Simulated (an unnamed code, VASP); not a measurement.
## MoSe2 in two plane-wave programs

One calculation is typed for both programs; each brings its own data sets. How far apart do they land? The cell is taken from a series of runs on this material, whose earlier steps may have relaxed, scaled, displaced or heated it; both programs get it as it stands.

Program: the unnamed code. Level of theory: plane waves, with VASP 6.6.1 beside it; LDA. Results are calculated unless marked as measured.

**1. Set-up**

The structure is trigonal, space group R3m (No. 160). The conventional cell has a = 3.253 Å, b = 3.253 Å, c = 19.030 Å, α = 90.00°, β = 90.00°, γ = 120.00°. Mo has 6 Se at 2.50 Å nearest. Nearest to Se lie 3 Mo at 2.50 Å. Se has 3 Mo at 2.50 Å nearest. Farther neighbours and most contacts between anions are not listed.

**2. VASP: zone-centre phonons, LDA**

Second derivatives magnify differences that forces hide, and they need a tight electronic threshold.

Lines of VASP's logs that name or quote its potential files are left out.

INCAR reads:

```
SYSTEM = MoSe2
PREC = Accurate
ENCUT = 500
EDIFF = 1E-08
NELM = 120
ISMEAR = -1
SIGMA = 0.1
LREAL = .FALSE.
ALGO = Normal
GGA = CA
NELECT = 25.55
NBANDS = 18
LASPH = .TRUE.
LORBIT = 11
LWAVE = .FALSE.
LCHARG = .FALSE.
ISIF = 2
IBRION = 8
GGA_COMPAT = .FALSE.
KPAR = 2
```

POSCAR reads:

```
MoSe2
1.0
    1.6266056441      0.9391213701      6.3432311287
   -1.6266056441      0.9391213701      6.3432311287
    0.0000000000     -1.8782422493      6.3432312013
Mo Se
1 2
Direct
    0.6668466813      0.6668466813      0.6668466813
    0.2465075804      0.2465075804      0.2465075804
    0.4204127382      0.4204127382      0.4204127382
```

KPOINTS reads:

```
Automatic mesh
0
Gamma
12 12 12
0 0 0
```

PAW data sets: Mo_sv and Se (LDA family, release 64).

Launch:

```sh
> mpirun -np 2 vasp_std
```

Numbers of over 12 decimals in the logs are rounded to 6 here.

Output:

```text
[banner, memory and clock lines left out]
running    2 mpi-ranks, on    1 nodes
 distrk:  each k-point on    1 cores,    2 groups
 distr:  one band on    1 cores,    1 groups

 POSCAR found type information on POSCAR MoSe
 POSCAR found :  2 types and       3 ions
 LDA part: xc-table for (Slater(with rela. corr.)+CA(PZ))
 , standard interpolation
 POSCAR, INCAR and KPOINTS ok, starting setup
 FFT: planning ... GRIDC
 FFT: planning ... GRID_SOFT
 FFT: planning ... GRID
 WAVECAR not read
 entering main loop
       N       E                     dE             d eps       ncg     rms          rms(c)
DAV:   1     0.183590462593E+03    0.18359E+03   -0.13797E+04  7348   0.124E+03
DAV:   2    -0.186659632088E+02   -0.20226E+03   -0.19878E+03  8126   0.334E+02
DAV:   3    -0.266112537420E+02   -0.79453E+01   -0.77594E+01  8054   0.601E+01
DAV:   4    -0.267074180610E+02   -0.96164E-01   -0.96000E-01  8092   0.632E+00
DAV:   5    -0.267080199770E+02   -0.60192E-03   -0.60188E-03  7748   0.535E-01BRMIX: very serious problems
 the old and the new charge density differ
 old charge density:    26.00000 new   25.55000
BRMIX: very serious problems
 the old and the new charge density differ
 old charge density:    26.00000 new   25.55000
    0.196E+01
DAV:   6    -0.261408947352E+02    0.56713E+00   -0.11507E+01  7604   0.216E+01    0.582E+00
DAV:   7    -0.256978212728E+02    0.44307E+00   -0.60958E+00  7346   0.146E+01    0.519E+00
DAV:   8    -0.255365990508E+02    0.16122E+00   -0.69149E-01  7382   0.536E+00    0.113E+00
DAV:   9    -0.255346228512E+02    0.19762E-02   -0.34990E-02  7768   0.115E+00    0.496E-01
DAV:  10    -0.255333585524E+02    0.12643E-02   -0.81218E-03  7364   0.670E-01    0.693E-02
DAV:  11    -0.255333482960E+02    0.10256E-04   -0.32697E-04  7332   0.127E-01    0.236E-02
DAV:  12    -0.255333455647E+02    0.27312E-05   -0.20794E-05  7486   0.302E-02    0.112E-02
DAV:  13    -0.255333461837E+02   -0.61896E-06   -0.82026E-06  7662   0.196E-02    0.923E-03
DAV:  14    -0.255333459540E+02    0.22969E-06   -0.18208E-06  7440   0.951E-03    0.995E-04
DAV:  15    -0.255333459631E+02   -0.90758E-08   -0.70113E-08  7482   0.208E-03
   1 F= -.25533346E+02 E0= -.25505737E+02  d E =-.552176E-01
 Linear response reoptimize wavefunctions to high precision
DAV:   1    -0.255333459629E+02    0.17826E-09   -0.22442E-09  5104   0.359E-04
DAV:   2    -0.255333459629E+02    0.95497E-11   -0.10934E-10  3656   0.787E-05
 Linear response DOF=           6
 Linear response progress:
  Degree of freedom:   1/  6
       N       E                     dE             d eps       ncg     rms          rms(c)
RMM:   1    -0.857815906478E+00   -0.85782E+00   -0.75036E-02 33613   0.276E+01
RMM:   2    -0.681071931860E+00    0.17674E+00   -0.27412E-01 44579   0.395E+00    0.162E-01
RMM:   3    -0.685063947419E+00   -0.39920E-02   -0.19887E-02 58252   0.908E-01    0.848E-02
RMM:   4    -0.684284180947E+00    0.77977E-03   -0.79814E-04 69454   0.176E-01    0.384E-02
RMM:   5    -0.684052900657E+00    0.23128E-03   -0.80564E-05 69761   0.444E-02    0.609E-03
RMM:   6    -0.684106700979E+00   -0.53800E-04   -0.15333E-05 66229   0.147E-02    0.157E-03
RMM:   7    -0.684129699993E+00   -0.22999E-04   -0.12593E-05 68348   0.580E-03    0.926E-04
RMM:   8    -0.684145014612E+00   -0.15315E-04   -0.66030E-06 63747   0.288E-03    0.498E-04
RMM:   9    -0.684141546261E+00    0.34684E-05   -0.19588E-06 66159   0.149E-03    0.606E-05
RMM:  10    -0.684141815641E+00   -0.26938E-06   -0.14077E-06 74180   0.652E-04    0.501E-05
RMM:  11    -0.684143216999E+00   -0.14014E-05   -0.11687E-06 63008   0.398E-04    0.705E-06
RMM:  12    -0.684143212637E+00    0.43612E-08   -0.22607E-07 76138   0.187E-04    0.473E-06
RMM:  13    -0.684143287435E+00   -0.74798E-07   -0.39204E-07 72107   0.100E-04    0.304E-06
RMM:  14    -0.684143328401E+00   -0.40966E-07   -0.29162E-08 69579   0.603E-05    0.136E-06
RMM:  15    -0.684143374170E+00   -0.45769E-07   -0.14099E-07 72125   0.356E-05    0.103E-06
RMM:  16    -0.684143386810E+00   -0.12640E-07   -0.15481E-08 67946   0.223E-05    0.718E-07
RMM:  17    -0.684143431707E+00   -0.44896E-07   -0.52068E-08 65100   0.161E-05    0.363E-07
RMM:  18    -0.684143408103E+00    0.23603E-07   -0.13133E-08 46498   0.105E-05    0.479E-07
RMM:  19    -0.684143429311E+00   -0.21208E-07   -0.17809E-08 49378   0.798E-06    0.936E-08
 first order change of Fermi-energy  -0.12014E-03
 force on displaced ion       1 direction 1 : -16.931   0.002   0.000
 Linear response progress:
  Degree of freedom:   2/  6
       N       E                     dE             d eps       ncg     rms          rms(c)
RMM:   1    -0.976502173482E+00   -0.97650E+00    0.32389E-01  7555   0.280E+01
RMM:   2    -0.799384913312E+00    0.17712E+00   -0.28683E-01  9700   0.369E+00    0.152E-01
RMM:   3    -0.803541636086E+00   -0.41567E-02   -0.21600E-02 11994   0.860E-01    0.774E-02
RMM:   4    -0.802726073252E+00    0.81556E-03   -0.59145E-04 13483   0.160E-01    0.384E-02
RMM:   5    -0.802444314081E+00    0.28176E-03   -0.57975E-05 14280   0.410E-02    0.162E-02
RMM:   6    -0.802404444600E+00    0.39869E-04   -0.79566E-06 12344   0.174E-02    0.524E-03
RMM:   7    -0.802417875112E+00   -0.13431E-04    0.31341E-06 12682   0.633E-03    0.177E-03
RMM:   8    -0.802442778022E+00   -0.24903E-04    0.23749E-06 12378   0.351E-03    0.630E-04
RMM:   9    -0.802443647265E+00   -0.86924E-06   -0.20716E-07 13627   0.110E-03    0.189E-04
RMM:  10    -0.802443264791E+00    0.38247E-06    0.43226E-07 14172   0.384E-04    0.743E-05
RMM:  11    -0.802443693429E+00   -0.42864E-06    0.30305E-07 13985   0.176E-04    0.115E-05
RMM:  12    -0.802443600067E+00    0.93362E-07    0.25407E-07 14980   0.737E-05    0.558E-06
RMM:  13    -0.802443651565E+00   -0.51497E-07    0.67609E-08 15073   0.371E-05    0.284E-06
RMM:  14    -0.802443650579E+00    0.98560E-09    0.67853E-08 14372   0.195E-05    0.102E-06
 first order change of Fermi-energy   0.28966E-01
 force on displaced ion       1 direction 3 :   0.000  -0.000 -22.751
 Linear response progress:
  Degree of freedom:   3/  6
       N       E                     dE             d eps       ncg     rms          rms(c)
RMM:   1    -0.764058615181E-01   -0.76406E-01   -0.20369E-02 75884   0.140E+00
RMM:   2    -0.695985755052E-01    0.68073E-02   -0.54248E-03 49409   0.393E-01    0.896E-02
RMM:   3    -0.696380420345E-01   -0.39467E-04   -0.28778E-04 52644   0.672E-02    0.519E-02
RMM:   4    -0.696845520085E-01   -0.46510E-04   -0.48077E-05 51915   0.400E-02    0.719E-03
RMM:   5    -0.696668773696E-01    0.17675E-04   -0.18241E-06 53179   0.846E-03    0.161E-03
RMM:   6    -0.696628017728E-01    0.40756E-05   -0.18088E-07 56144   0.236E-03    0.663E-04
RMM:   7    -0.696632096100E-01   -0.40784E-06    0.38450E-08 51359   0.551E-04    0.260E-04
RMM:   8    -0.696633122803E-01   -0.10267E-06    0.37689E-09 50080   0.264E-04    0.604E-05
RMM:   9    -0.696632748750E-01    0.37405E-07    0.93988E-11 57111   0.828E-05    0.237E-05
RMM:  10    -0.696632171429E-01    0.57732E-07    0.25276E-09 53296   0.316E-05    0.391E-06
RMM:  11    -0.696632256732E-01   -0.85303E-08   -0.11014E-10 55480   0.943E-06    0.193E-06
 first order change of Fermi-energy  -0.27581E-04
 force on displaced ion       2 direction 1 :  -7.893  -0.002  -0.001
 Linear response progress:
  Degree of freedom:   4/  6
       N       E                     dE             d eps       ncg     rms          rms(c)
RMM:   1    -0.117022543921E+00   -0.11702E+00   -0.48712E-03 16848   0.153E+00
RMM:   2    -0.106842794641E+00    0.10180E-01   -0.55665E-03 10654   0.400E-01    0.249E-01
RMM:   3    -0.106769992318E+00    0.72802E-04   -0.52329E-04 10301   0.124E-01    0.204E-01
RMM:   4    -0.106708485208E+00    0.61507E-04   -0.15922E-04 10136   0.736E-02    0.106E-01
RMM:   5    -0.106699225790E+00    0.92594E-05   -0.44200E-05 10248   0.405E-02    0.601E-03
RMM:   6    -0.106698436159E+00    0.78963E-06   -0.31739E-06 11315   0.935E-03    0.306E-03
RMM:   7    -0.106698312367E+00    0.12379E-06   -0.52815E-07 11230   0.368E-03    0.722E-04
RMM:   8    -0.106698335182E+00   -0.22816E-07   -0.10149E-08 11163   0.717E-04    0.285E-04
RMM:   9    -0.106698505425E+00   -0.17024E-06    0.11341E-08 11385   0.295E-04    0.562E-05
RMM:  10    -0.106698636778E+00   -0.13135E-06   -0.10134E-09 11757   0.881E-05    0.172E-05
RMM:  11    -0.106698657477E+00   -0.20699E-07    0.19470E-09 11677   0.215E-05    0.466E-06
RMM:  12    -0.106698657998E+00   -0.52093E-09   -0.17762E-09 10897   0.939E-06    0.123E-06
 first order change of Fermi-energy  -0.57026E+00
 force on displaced ion       2 direction 3 :   0.000  -0.000 -13.947
 Linear response progress:
  Degree of freedom:   5/  6
       N       E                     dE             d eps       ncg     rms          rms(c)
RMM:   1    -0.764544500764E-01   -0.76454E-01   -0.20780E-02 75985   0.140E+00
RMM:   2    -0.696033241250E-01    0.68511E-02   -0.54985E-03 49495   0.394E-01    0.898E-02
RMM:   3    -0.696376341057E-01   -0.34310E-04   -0.25667E-04 52721   0.673E-02    0.520E-02
RMM:   4    -0.696812389366E-01   -0.43605E-04   -0.42264E-05 51856   0.403E-02    0.725E-03
RMM:   5    -0.696609739427E-01    0.20265E-04   -0.25366E-06 53403   0.863E-03    0.158E-03
RMM:   6    -0.696568151047E-01    0.41588E-05   -0.14550E-07 56161   0.225E-03    0.677E-04
RMM:   7    -0.696572080802E-01   -0.39298E-06   -0.51076E-08 51937   0.546E-04    0.122E-04
RMM:   8    -0.696571815551E-01    0.26525E-07   -0.21384E-08 55787   0.186E-04    0.563E-05
RMM:   9    -0.696571309834E-01    0.50572E-07    0.57067E-09 51823   0.566E-05    0.240E-05
RMM:  10    -0.696570637283E-01    0.67255E-07   -0.38824E-12 53661   0.316E-05    0.290E-06
RMM:  11    -0.696570744660E-01   -0.10738E-07    0.21592E-09 54679   0.964E-06    0.163E-06
RMM:  12    -0.696570768226E-01   -0.23565E-08    0.15120E-10 44590   0.367E-06    0.352E-07
 first order change of Fermi-energy  -0.12390E-05
 force on displaced ion       3 direction 1 :  -7.945  -0.004   0.001
 Linear response progress:
  Degree of freedom:   6/  6
       N       E                     dE             d eps       ncg     rms          rms(c)
RMM:   1    -0.117155456104E+00   -0.11716E+00   -0.51947E-03 16824   0.154E+00
RMM:   2    -0.106884311590E+00    0.10271E-01   -0.57655E-03 10656   0.405E-01    0.250E-01
RMM:   3    -0.106831870688E+00    0.52441E-04   -0.54898E-04 10319   0.127E-01    0.206E-01
RMM:   4    -0.106761379985E+00    0.70491E-04   -0.16318E-04 10126   0.735E-02    0.108E-01
RMM:   5    -0.106762723912E+00   -0.13439E-05   -0.42840E-05 10299   0.397E-02    0.609E-03
RMM:   6    -0.106760467498E+00    0.22564E-05   -0.28115E-06 11280   0.922E-03    0.311E-03
RMM:   7    -0.106759653703E+00    0.81379E-06   -0.37426E-07 11253   0.370E-03    0.737E-04
RMM:   8    -0.106759802692E+00   -0.14899E-06   -0.26975E-08 11131   0.695E-04    0.298E-04
RMM:   9    -0.106760066693E+00   -0.26400E-06   -0.11650E-08 11209   0.313E-04    0.558E-05
RMM:  10    -0.106760194974E+00   -0.12828E-06   -0.17731E-09 11813   0.983E-05    0.167E-05
RMM:  11    -0.106760218197E+00   -0.23223E-07    0.17644E-09 11813   0.238E-05    0.501E-06
RMM:  12    -0.106760218726E+00   -0.52880E-09   -0.24301E-10 10931   0.103E-05    0.118E-06
 first order change of Fermi-energy   0.54169E+00
 force on displaced ion       3 direction 3 :   0.000  -0.000 -14.040
 Linear response finished
```

OUTCAR, selected parts (step 2):

```text
NELECT = 25.55

 ion  position               nearest neighbor table
   1  0.667  0.667  0.667-   3 2.50   3 2.50   3 2.50   2 2.50   2 2.50   2 2.50
   2  0.247  0.247  0.247-   1 2.50   1 2.50   1 2.50
   3  0.420  0.420  0.420-   1 2.50   1 2.50   1 2.50

  LATTYP: Found a trigonal (rhomboedric) cell.
 ALAT       =     6.6154649135
 COS(alpha) =     0.8790867750

 Subroutine GETGRP returns: Found  6 space group operations
 (whereof  6 operations were pure point group operations)

The static configuration has the point symmetry C_3v.

 Found    189 irreducible k-points:

   k-points           NKPTS =    189   k-points in BZ     NKDIM =    189   number of bands    NBANDS=     18

   dimension x,y,z NGX =    48 NGY =   48 NGZ =   48
   dimension x,y,z NGXF=    96 NGYF=   96 NGZF=   96

   ENCUT  =  500.0 eV  36.75 Ry    6.06 a.u.  12.06 12.06 12.06*2*pi/ulx,y,z

 k-points in reciprocal lattice and weights: Automatic mesh
   0.00000000  0.00000000  0.00000000       0.001
   0.08333333 -0.00000000 -0.00000000       0.003
   0.16666667 -0.00000000 -0.00000000       0.003
   0.25000000 -0.00000000 -0.00000000       0.003
   0.33333333 -0.00000000 -0.00000000       0.003
   0.41666667 -0.00000000 -0.00000000       0.003
   0.50000000 -0.00000000 -0.00000000       0.002
   0.08333333  0.08333333 -0.00000000       0.003
   0.16666667  0.08333333 -0.00000000       0.007
[...]
-0.41666667  0.50000000  0.41666667       0.003
   0.50000000  0.50000000  0.50000000       0.001

 average (electrostatic) potential at core
       1 -75.2476       2 -57.7968       3 -57.7942

  Total       -4.9895548     -4.9895548     -5.9880354      0.0000000     -0.0000000      0.0000000
  in kB     -137.5012557   -137.5012557   -165.0172053      0.0000000     -0.0000007      0.0000000
  external PRESSURE =    -146.6732389 kB  Pullay stress =       0.0000000 kB

  energy-cutoff  :      500.00
  volume of cell :       58.14
      direct lattice vectors                 reciprocal lattice vectors
     1.626605644  0.939121370  6.343231129     0.307388581  0.177470881  0.052549449
    -1.626605644  0.939121370  6.343231129    -0.307388581  0.177470881  0.052549449
     0.000000000 -1.878242249  6.343231201     0.000000000 -0.354941758  0.052549463

 POSITION                                       TOTAL-FORCE (eV/Angst)
 -----------------------------------------------------------------------------------
      0.00000      0.00000     12.68989         0.000000      0.000000      0.018690
      0.00000      0.00000      4.69096         0.000000     -0.000000     -0.159667
      0.00000      0.00000      8.00033         0.000000      0.000000      0.140977
 -----------------------------------------------------------------------------------
    total drift:                                0.000000      0.000000      0.000052

 Eigenvectors and eigenvalues of the dynamical matrix
 ----------------------------------------------------

   1 f  =    9.650980 THz    60.638898 2PiTHz  321.922056 cm-1    39.913230 meV
             X         Y         Z           dx          dy          dz
      0.000000  0.000000 12.689888    -0.000000   -0.000000   -0.788818
      0.000000  0.000000  4.690964     0.000000    0.000000    0.430639
      0.000000  0.000000  8.000326     0.000000    0.000000    0.438538

   2 f  =    8.327574 THz    52.323689 2PiTHz  277.777960 cm-1    34.440062 meV
             X         Y         Z           dx          dy          dz
      0.000000  0.000000 12.689888     0.788672    0.000000   -0.000000
      0.000000  0.000000  4.690964    -0.432787   -0.000000    0.000000
      0.000000  0.000000  8.000326    -0.436682   -0.000000    0.000000

   3 f  =    8.327574 THz    52.323689 2PiTHz  277.777960 cm-1    34.440062 meV
             X         Y         Z           dx          dy          dz
      0.000000  0.000000 12.689888     0.000000   -0.788672    0.000000
      0.000000  0.000000  4.690964    -0.000000    0.432787   -0.000000
      0.000000  0.000000  8.000326    -0.000000    0.436682   -0.000000

   4 f  =    7.172344 THz    45.065165 2PiTHz  239.243637 cm-1    29.662417 meV
             X         Y         Z           dx          dy          dz
      0.000000  0.000000 12.689888     0.000000   -0.000000   -0.004401
      0.000000  0.000000  4.690964    -0.000000    0.000000    0.709528
      0.000000  0.000000  8.000326     0.000000   -0.000000   -0.704664

   5 f  =    4.774649 THz    30.000007 2PiTHz  159.265162 cm-1    19.746355 meV
             X         Y         Z           dx          dy          dz
      0.000000  0.000000 12.689888    -0.002146   -0.000000    0.000000
      0.000000  0.000000  4.690964     0.708325    0.000005   -0.000000
      0.000000  0.000000  8.000326    -0.705883   -0.000005    0.000000

   6 f  =    4.774649 THz    30.000007 2PiTHz  159.265162 cm-1    19.746355 meV
             X         Y         Z           dx          dy          dz
      0.000000  0.000000 12.689888     0.000000   -0.002146    0.000000
      0.000000  0.000000  4.690964    -0.000005    0.708325   -0.000000
      0.000000  0.000000  8.000326     0.000005   -0.705883    0.000000

   7 f/i=    0.000607 THz     0.003814 2PiTHz    0.020250 cm-1     0.002511 meV
             X         Y         Z           dx          dy          dz
      0.000000  0.000000 12.689888    -0.597739   -0.143876    0.000000
      0.000000  0.000000  4.690964    -0.542163   -0.130499    0.000000
      0.000000  0.000000  8.000326    -0.542221   -0.130513    0.000000

   8 f/i=    0.000607 THz     0.003814 2PiTHz    0.020250 cm-1     0.002511 meV
             X         Y         Z           dx          dy          dz
      0.000000  0.000000 12.689888     0.143876   -0.597739    0.000000
      0.000000  0.000000  4.690964     0.130499   -0.542163    0.000000
      0.000000  0.000000  8.000326     0.130513   -0.542221    0.000000

   9 f/i=    0.001773 THz     0.011140 2PiTHz    0.059140 cm-1     0.007332 meV
             X         Y         Z           dx          dy          dz
      0.000000  0.000000 12.689888    -0.000000    0.000000    0.614611
      0.000000  0.000000  4.690964    -0.000000    0.000000    0.557781
      0.000000  0.000000  8.000326    -0.000000    0.000000    0.557793

 ELASTIC MODULI CONTR FROM IONIC RELAXATION (kBar)
 Direction    XX          YY          ZZ          XY          YZ          ZX
 --------------------------------------------------------------------------------
 XX        -499.9756   -312.1225   -903.6915      0.0000      6.7806      0.0000
 YY        -312.1225   -499.9756   -903.6915     -0.0000     -6.7807      0.0000
 ZZ        -903.6915   -903.6915  -2012.0744      0.0000      0.0000      0.0000
 XY           0.0000     -0.0000      0.0000    -93.9266      0.0000      6.0077
 YZ           6.7806     -6.7807      0.0000      0.0000  -1048.8923      0.0000
 ZX           0.0000      0.0000      0.0000      6.0077      0.0000  -1029.5881
 --------------------------------------------------------------------------------
```

(Continued in part 2 of 2.)

[Lines on the potential files, build, host, timing and source positions are cut from VASP's logs without a mark.]

[Logs are printed without paths, hosts, clocks, repeated set-up lines and the standing remarks that a program may print on its own settings, such as how far it seeks lower states.]

[Hosts, paths, dates, database ids (printed as entryN), source tags and the programs' standing remarks are cut or masked in the printed files.]

[VASP runs that did not converge can be left out without a line of their own.]
